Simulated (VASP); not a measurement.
# VSi14C16 (a cell with a defect) in VASP: further runs

The runs below take VSi14C16 (a cell with a defect) through single point, with PBE.

Everything below comes from runs of VASP 6.6.1. Logs are shortened: lines on timing, memory, paths and dates and some standing lists are left out, and cuts for length are marked.

## (1) The cell of the first run

The cell holds a defect, 31 atoms: a = 7.586 Å, b = 7.586 Å, c = 7.586 Å, α = 109.47°, β = 109.47°, γ = 109.47°.

## (2) Single point, PBE

INCAR

```
PREC     = Accurate       # precision mode
ENCUT    = 520            # plane-wave cutoff, eV
EDIFF    = 1E-6           # SCF threshold, eV
ISMEAR   = 0              # smearing method
SIGMA    = 0.01           # smearing width, eV
LREAL    = Auto         
LASPH    = T              # aspherical terms in the spheres
NELM     = 120            # most SCF steps
ALGO     = Normal         # electronic algorithm
ISIF     = 2              # what is computed and relaxed
LWAVE    = F              # write WAVECAR
LCHARG   = F              # write CHGCAR
GGA      = PE             # functional
NELECT   = 132.0        
NBANDS   = 88             # bands
GGA_COMPAT= F
```

KPOINTS

```
Automatic mesh
0
Gamma
  1 1 1
  0.25 0.25 0.25
```

POSCAR

```
VSi14C16
1.0
   -4.3797050000      4.3797050000     -4.3797050000
    4.3797050000      4.3797050000      4.3797050000
    4.3797050000     -4.3797050000     -4.3797050000
V Si C
1 14 16
Direct
    0.0066828372      0.0057433749      0.7559844668
   -0.0027578338      0.2504210944      0.4965233568
   -0.0036101584      0.4983634312      0.2510748131
    0.0011265873      0.7493785842     -0.0011653065
    0.2513051363     -0.0036499096      0.4964713806
    0.2525115412      0.4987979072     -0.0003903392
    0.2521614198      0.7468021062      0.7514139408
    0.4992554851     -0.0044673148      0.2510799877
    0.4997339073      0.2516123971     -0.0003950989
    0.5044778072      0.5035696443      0.7522444967
    0.5058001541      0.7519509965      0.5075202318
    0.7503328998      0.0002242073     -0.0011765796
    0.7477393376      0.2512871576      0.7514837256
    0.7528382275      0.5049132481      0.5076049488
    0.7509050423      0.7500479908      0.2506839108
   -0.0248913860     -0.0258437935     -0.0297863802
   -0.0017258038      0.2591148710      0.7527578352
    0.0020624246      0.5011010368      0.5012639593
    0.0008005371      0.7517253123      0.2495277309
    0.2600758798     -0.0025945667      0.7527762862
    0.2516547574      0.2507663375      0.5321617072
    0.2518843935      0.5341718756      0.2537747124
    0.2515262937      0.7511991263      0.0016011705
    0.5020219063      0.0011822113      0.5012696039
    0.5351789098      0.2510586012      0.2537958352
    0.5012470759      0.5003645495      0.0020676133
    0.5006113252      0.7490817647      0.7520043936
    0.7526086473     -0.0000756074      0.2494982766
    0.7521092130      0.2506396285      0.0015964713
    0.7499644418      0.4997145739      0.7519999368
    0.7449913146      0.7441153996      0.4941545452
```

Potentials or basis: VASP PAW PBE potentials, release 64 (V_sv, Si, C).

On the command line:

```console
cat potpaw_PBE.64/V_sv/POTCAR potpaw_PBE.64/Si/POTCAR potpaw_PBE.64/C/POTCAR > POTCAR
mpirun -np 1 vasp_std > vasp.out
```

OUTCAR:

```text
PREC = Accurate
   ENCUT = 520
   EDIFF = 1E-6
   ISMEAR = 0
   LREAL = Auto
   LASPH = T
   NELM = 120
   ISIF = 2
   GGA = PE
   NELECT = 132.0

 ion  position               nearest neighbor table
   1  0.007  0.006  0.756-  16 1.80  20 1.95  17 1.95  31 1.99
   2  0.997  0.250  0.497-  21 1.86  28 1.88  18 1.88  17 1.92   3 3.06   7 3.08  12 3.08   8 3.09
                            14 3.09  15 3.10   6 3.12  13 3.12  10 3.14   5 3.15
   3  0.996  0.498  0.251-  22 1.86  29 1.88  18 1.88  19 1.92   2 3.06   9 3.08  15 3.08   5 3.09
                            12 3.09  13 3.09  14 3.10   7 3.10   4 3.12   6 3.14
   4  0.001  0.749  0.999-  16 1.85  23 1.89  30 1.89  19 1.90  14 3.04  10 3.08   5 3.08  13 3.09
                             8 3.09   7 3.09  12 3.11   6 3.11  15 3.11   3 3.12
   5  0.251  0.996  0.496-  21 1.86  19 1.88  24 1.88  20 1.92   8 3.06  13 3.08   4 3.08   3 3.09
                            11 3.09  15 3.10   9 3.12   7 3.12  10 3.14   2 3.15
   6  0.253  0.499  1.000-  22 1.86  17 1.88  26 1.88  23 1.91   9 3.06   7 3.07   8 3.08  15 3.09
                            10 3.09   4 3.11   2 3.12  13 3.13   3 3.14  11 3.15
   7  0.252  0.747  0.751-  27 1.88  20 1.88  18 1.89  23 1.89  10 3.07   6 3.07   2 3.08  11 3.08
                            12 3.09   4 3.09  14 3.09   8 3.09   3 3.10   5 3.12   9 3.13
   8  0.499  0.996  0.251-  25 1.86  23 1.88  24 1.88  28 1.92   5 3.06   6 3.08  15 3.08   2 3.09
                             4 3.09   7 3.09  11 3.10  13 3.10  12 3.12   9 3.14
   9  0.500  0.252  1.000-  25 1.86  20 1.88  26 1.88  29 1.91   6 3.06  13 3.07   3 3.08  15 3.09
                            10 3.09  12 3.11   5 3.12   7 3.13   8 3.14  14 3.15
  10  0.504  0.504  0.752-  21 1.85  30 1.87  27 1.87  26 1.91  14 3.05  11 3.05  13 3.07   7 3.07
                             4 3.08  12 3.08  15 3.09   9 3.09   6 3.09   5 3.14   2 3.14
  11  0.506  0.752  0.508-  22 1.85  31 1.87  27 1.88  24 1.92  12 3.04  10 3.05  14 3.06   7 3.08
                             5 3.09  13 3.09   8 3.10  15 3.11   6 3.15
  12  0.750  0.000  0.999-  16 1.85  29 1.89  27 1.89  28 1.90  11 3.04  10 3.08   2 3.08   3 3.09
                             7 3.09  13 3.09   4 3.11   9 3.11  15 3.11   8 3.12
  13  0.748  0.251  0.751-  30 1.88  17 1.88  24 1.89  29 1.89  10 3.07   9 3.07   5 3.08  14 3.08
                             4 3.09  12 3.09  11 3.09   3 3.09   8 3.10   2 3.12   6 3.13
  14  0.753  0.505  0.508-  25 1.85  31 1.87  30 1.87  18 1.92   4 3.04  10 3.05  11 3.06  13 3.08
                             2 3.09   7 3.09   3 3.10  15 3.11   9 3.15
  15  0.751  0.750  0.251-  31 1.88  26 1.89  28 1.89  19 1.89   8 3.08   3 3.08   6 3.09   9 3.09
                            10 3.09   2 3.10   5 3.10  11 3.11  12 3.11   4 3.11  14 3.11
  16  0.975  0.974  0.970-   1 1.80   4 1.85  12 1.85
  17  0.998  0.259  0.753-   6 1.88  13 1.88   2 1.92   1 1.95
  18  0.002  0.501  0.501-   3 1.88   2 1.88   7 1.89  14 1.92
  19  0.001  0.752  0.250-   5 1.88  15 1.89   4 1.90   3 1.92
  20  0.260  0.997  0.753-   9 1.88   7 1.88   5 1.92   1 1.95
  21  0.252  0.251  0.532-  10 1.85   5 1.86   2 1.86
  22  0.252  0.534  0.254-  11 1.85   3 1.86   6 1.86
  23  0.252  0.751  0.002-   8 1.88   4 1.89   7 1.89   6 1.91
  24  0.502  0.001  0.501-   8 1.88   5 1.88  13 1.89  11 1.92
  25  0.535  0.251  0.254-  14 1.85   8 1.86   9 1.86
[... 197 lines left out ...]
  volume/ion in A,a.u.               =      10.84        73.15
  Fermi-wavevector in a.u.,A,eV,Ry     =   1.198951  2.265688 19.558137  1.437483
  Thomas-Fermi vector in A             =   2.334826
   LORBIT       =      0    0 simple, 1 ext, 2 COOP (PROOUT), +10 PAW based schemes
   GGA     = PE    functional components
   LHFCALC =     F    Hartree Fock is set to
   AEXX    =    0.0000 exact exchange contribution
   IVDW    =     0    specifies the selected vdW correction
   LEPSILON=     F    determine dielectric tensor
   LRPA    =     F    only Hartree local field effects (RPA)
 non-spin polarized calculation
 Gauss-broadening in eV      SIGMA  =   0.01
  energy-cutoff  :      520.00
  volume of cell :      336.04
 maximum number of plane-waves:      9024
 NGX is ok and might be reduce to    56
   NGX = 29   NGY = 29   NGZ = 29

 number of electron     131.9999995 magnetization

 Free energy of the ion-electron system (eV)
  ---------------------------------------------------
  ext. energy  EPLUGINS =         0.00000000
  ---------------------------------------------------
  free energy    TOTEN  =      -237.20629895 eV

  energy without entropy =     -237.20629895  energy(sigma->0) =     -237.20629895

 E-fermi :   7.7734     XC(G=0): -11.0772

 val. band max:        7.5681775860   @ k =   0.2500   0.2500   0.2500
 cond. band min:       7.8787072418   @ k =   0.2500   0.2500   0.2500
 fundamental gap:      0.3105296559
 Fermi energy:         7.7734061350

 k-point     1 :       0.2500    0.2500    0.2500
  band No.  band energies     occupation
      1     -56.2417      2.00000
      2     -30.3012      2.00000
      3     -30.1741      2.00000
      4     -29.9749      2.00000
      5      -6.8802      2.00000
      6      -6.8492      2.00000
[... 70 lines left out ...]
     77      11.4494      0.00000
     78      11.4710      0.00000
 [bands above 78 left out]

------------------------ aborting loop because EDIFF is reached ----------------------------------------

  FORCE on cell =-STRESS in cart. coord.  units (eV):
  Direction    XX          YY          ZZ          XY          YZ          ZX
  --------------------------------------------------------------------------------------
  -------------------------------------------------------------------------------------
  Total       -2.6976716     -4.6249961     -2.7162697      2.9036650     -2.9176179     -1.0108700
  in kB      -12.8618992    -22.0509543    -12.9505707     13.8440296    -13.9105541     -4.8196037
  external PRESSURE =     -15.9544747 kB  Pullay stress =       0.0000000 kB

 VOLUME and BASIS-vectors are now :
 -----------------------------------------------------------------------------
  energy-cutoff  :      520.00
  volume of cell :      336.04
      direct lattice vectors                 reciprocal lattice vectors
    -4.379705000  4.379705000 -4.379705000     0.000000000  0.114162940 -0.114162940
     4.379705000  4.379705000  4.379705000     0.114162940  0.114162940  0.000000000
     4.379705000 -4.379705000 -4.379705000     0.114162940  0.000000000 -0.114162940

 POSITION                                       TOTAL-FORCE (eV/Angst)
 -----------------------------------------------------------------------------------
      3.30687     -3.25657     -3.31510        -0.012025      0.018807      0.020285
     -1.09623      3.28977     -5.44548        -0.007043     -0.002220     -0.009877
     -1.08158      5.44694     -3.28084        -0.005237      0.006492     -0.003103
      7.65172     -1.08761     -1.09748         0.004327     -0.008587      0.001548
      5.43748      3.28996      1.08868         0.010337     -0.003697      0.000229
      5.45666     -1.08748     -3.29933         0.003012     -0.002924      0.007172
[... 23 lines left out ...]
      2.19752      2.17969     -4.38956         0.006170     -0.000777     -0.001990
      2.16041      4.35760     -2.16809        -0.006201     -0.014606      0.002958
 -----------------------------------------------------------------------------------
    total drift:                                0.037424      0.037655     -0.028840

  FREE ENERGIE OF THE ION-ELECTRON SYSTEM (eV)
  ---------------------------------------------------
  free  energy   TOTEN  =      -237.2062989518 eV

  energy  without entropy=     -237.2062989518  energy(sigma->0) =     -237.20629895
```

OSZICAR:

```text
N       E                     dE             d eps       ncg     rms          rms(c)
DAV:   1     0.548876238648E+03    0.54888E+03   -0.62755E+04   184   0.137E+03
DAV:   2    -0.209740694385E+03   -0.75862E+03   -0.71889E+03   208   0.265E+02
DAV:   3    -0.267801970158E+03   -0.58061E+02   -0.56956E+02   208   0.732E+01
[... 12 lines left out ...]
DAV:  16    -0.237206363071E+03    0.12814E-03   -0.16589E-03   216   0.942E-02    0.137E-01
DAV:  17    -0.237206312497E+03    0.50574E-04   -0.40545E-04   200   0.580E-02    0.734E-02
DAV:  18    -0.237206299290E+03    0.13207E-04   -0.11205E-04   192   0.416E-02    0.218E-02
DAV:  19    -0.237206299299E+03   -0.91677E-08   -0.16991E-05   208   0.132E-02    0.969E-03
DAV:  20    -0.237206298952E+03    0.34684E-06   -0.35053E-06   152   0.624E-03
   1 F= -.23720630E+03 E0= -.23720630E+03  d E =-.393958E-50
```

It took 1.9 min on 1 thread of Intel Xeon 8481C, shared host; peak memory 0.4 GiB.

Results:

| Item | Value |
| --- | --- |
| Free energy | -237.2063 eV |
| Largest force | 0.030 eV/Å |

Forces on the atoms (eV/Å):
```
V   -0.012  0.019  0.020
Si  -0.007 -0.002 -0.010
Si  -0.005  0.006 -0.003
Si   0.004 -0.009  0.002
Si   0.010 -0.004  0.000
Si   0.003 -0.003  0.007
Si   0.008  0.003  0.002
Si  -0.001  0.004  0.005
Si  -0.003 -0.001  0.001
Si   0.005 -0.005  0.002
Si   0.002 -0.003 -0.008
Si   0.000 -0.009  0.002
Si  -0.009  0.003 -0.001
Si   0.000  0.010  0.005
Si  -0.003  0.002 -0.002
C    0.018 -0.020 -0.013
C    0.022  0.013  0.016
C    0.001 -0.002 -0.002
C   -0.004  0.006  0.005
C   -0.020  0.013 -0.018
C    0.002 -0.010 -0.002
C    0.001  0.002  0.010
C    0.004  0.005 -0.015
C   -0.002 -0.001 -0.004
C   -0.011 -0.005  0.003
C   -0.004 -0.002 -0.003
C   -0.007  0.009  0.000
C    0.005 -0.004  0.003
C    0.002 -0.004 -0.005
C    0.006 -0.001 -0.002
C   -0.006 -0.015  0.003
```

Caveat: the k points lie up to 1.01 Å⁻¹ apart, too coarse for converged energies, forces and pressures; the cell carries a net charge on a neutralising background, which shifts energy and pressure; the cell is charged against a uniform background, so pressure and absolute levels hang on convention.

## (3) Single point, PBE

INCAR

```
SYSTEM = VSi14C16
  ALGO = Normal
  EDIFF = 1E-6
  ENCUT = 520
  GGA = PE
  GGA_COMPAT = .FALSE.
  ISIF = 2
  ISMEAR = -1
  LASPH = .TRUE.
  LCHARG = .TRUE.
  LELF = .TRUE.
  LREAL = Auto
  LVHAR = .TRUE.
  LWAVE = .FALSE.
  NBANDS = 88
  NELECT = 132.0
  NELM = 120
  PREC = Accurate
  SIGMA = 0.01
```

KPOINTS is that of step 2.

Edit POSCAR of step 2 so:

```diff
@@ -2,5 +2,5 @@
 1.0
-   -4.3797050000      4.3797050000     -4.3797050000
-    4.3797050000      4.3797050000      4.3797050000
-    4.3797050000     -4.3797050000     -4.3797050000
+   -4.3797049987      4.3797049987     -4.3797049987
+    4.3797049987      4.3797049987      4.3797049987
+    4.3797049987     -4.3797049987     -4.3797049987
 V Si C
```

Potentials or basis: VASP PAW PBE potentials, release 64 (V_sv, Si, C).

On the command line:

```console
cat potpaw_PBE.64/V_sv/POTCAR potpaw_PBE.64/Si/POTCAR potpaw_PBE.64/C/POTCAR > POTCAR
mpirun -np 1 vasp_std > vasp.out
```

It took 2.1 min on 1 thread of Intel Xeon (Emerald Rapids), shared host; peak memory 0.4 GiB.

The run converged. Its results:

| Quantity | Value |
| --- | --- |
| Free energy | -237.2063 eV |
| Largest force | 0.030 eV/Å |

Forces on the atoms (eV/Å):
```
V   -0.012  0.019  0.020
Si  -0.007 -0.002 -0.010
Si  -0.005  0.006 -0.003
Si   0.004 -0.009  0.002
Si   0.010 -0.004  0.000
Si   0.003 -0.003  0.007
Si   0.008  0.003  0.002
Si  -0.001  0.004  0.005
Si  -0.003 -0.001  0.001
Si   0.005 -0.005  0.002
Si   0.002 -0.003 -0.008
Si   0.000 -0.009  0.002
Si  -0.009  0.003 -0.001
Si   0.000  0.010  0.005
Si  -0.003  0.002 -0.002
C    0.018 -0.020 -0.013
C    0.022  0.013  0.016
C    0.001 -0.002 -0.002
C   -0.004  0.006  0.005
C   -0.020  0.013 -0.018
C    0.002 -0.010 -0.002
C    0.001  0.002  0.010
C    0.004  0.005 -0.015
C   -0.002 -0.001 -0.004
C   -0.011 -0.005  0.003
C   -0.004 -0.002 -0.003
C   -0.007  0.009  0.000
C    0.005 -0.004  0.003
C    0.002 -0.004 -0.005
C    0.006 -0.001 -0.002
C   -0.006 -0.015  0.003
```

Levels at points of the mesh, in eV from the Fermi level:
| k point | band 64 | band 65 | band 66 | band 67 | band 68 | band 69 |
| --- | --- | --- | --- | --- | --- | --- |
| (0.25, 0.25, 0.25) | -1.20 | -1.14 | -0.15 | 0.16 | 0.16 | 1.20 |

Caveat: the k points lie up to 1.01 Å⁻¹ apart, too coarse for converged energies, forces and pressures; the cell carries a net charge on a neutralising background, which shifts energy and pressure; the cell is charged against a uniform background, so pressure and absolute levels hang on convention.

(Continued in part 2 of 2.)
